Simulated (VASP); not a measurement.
HfVF6:

```
F V Hf
1.0
     0.00000    3.97559    3.97559
     3.97559    0.00000    3.97559
     3.97559    3.97559    0.00000
F V Hf
6 1 1
Direct
  0.24491 0.24491 0.75509
  0.75509 0.75509 0.24491
  0.75509 0.24491 0.24491
  0.24491 0.75509 0.75509
  0.24491 0.75509 0.24491
  0.75509 0.24491 0.75509
  0.50000 0.50000 0.50000
  0.00000 0.00000 0.00000
```

Base run:

| Property | Result |
| --- | --- |
| Program | VASP 6.6.1 |
| Functional | r2SCAN |
| Potentials or basis | VASP PAW PBE potentials, release 64 (F, V_sv, Hf_pv) |
| Cutoff | 520 eV |
| k mesh | 4 × 4 × 4 |
| Occupations | fermi-dirac, width 0.1 eV |
| Spin | collinear spin, twin_end start |
| Starting moments | [0.01, 0.01, 0.01, 0.01, 0.01, 0.01, 2.44, 0.02] μB |

Its results: band gap on the k mesh 2.27 eV, indirect (least direct gap 2.58 eV); pressure 7.4 GPa; largest force 0.736 eV/Å.

Q: The run is repeated on the same cell with these changes: spin from collinear spin, twin_end start to no spin polarisation; further incar settings from ALGO = Normal; EDIFF = 1e-06 to ALGO = Normal; EDIFF = 1e-06; NBANDS = 42. What comes out?

A: Band gap on the k mesh none (metal or under the smearing width); pressure 6.0 GPa; largest force 1.277 eV/Å.

Caveats: the PAW data sets were made with another functional, which shifts forces and pressure a little; spin-orbit coupling is left out, which moves the levels of the heavy elements (some runs); an odd number of electrons without spin polarisation forces a metal (some runs); a magnetic or distorted state may lie lower (some runs); semilocal functionals often make such compounds metallic where correlation or magnetic order opens a gap, which also shifts bond lengths (some runs).

A k mesh can miss the band edges.

Timing: of two timed runs behind this (r2SCAN single point; inputs of 8 atoms), the shorter needed 2.2 min of wall time and the longer 3.9 min, on one MPI rank of AMD EPYC 9R45 (Zen 5). Launch command: `mpirun -np 1 vasp_std > vasp.out`. The hosts were shared with other jobs, which can slow a run.
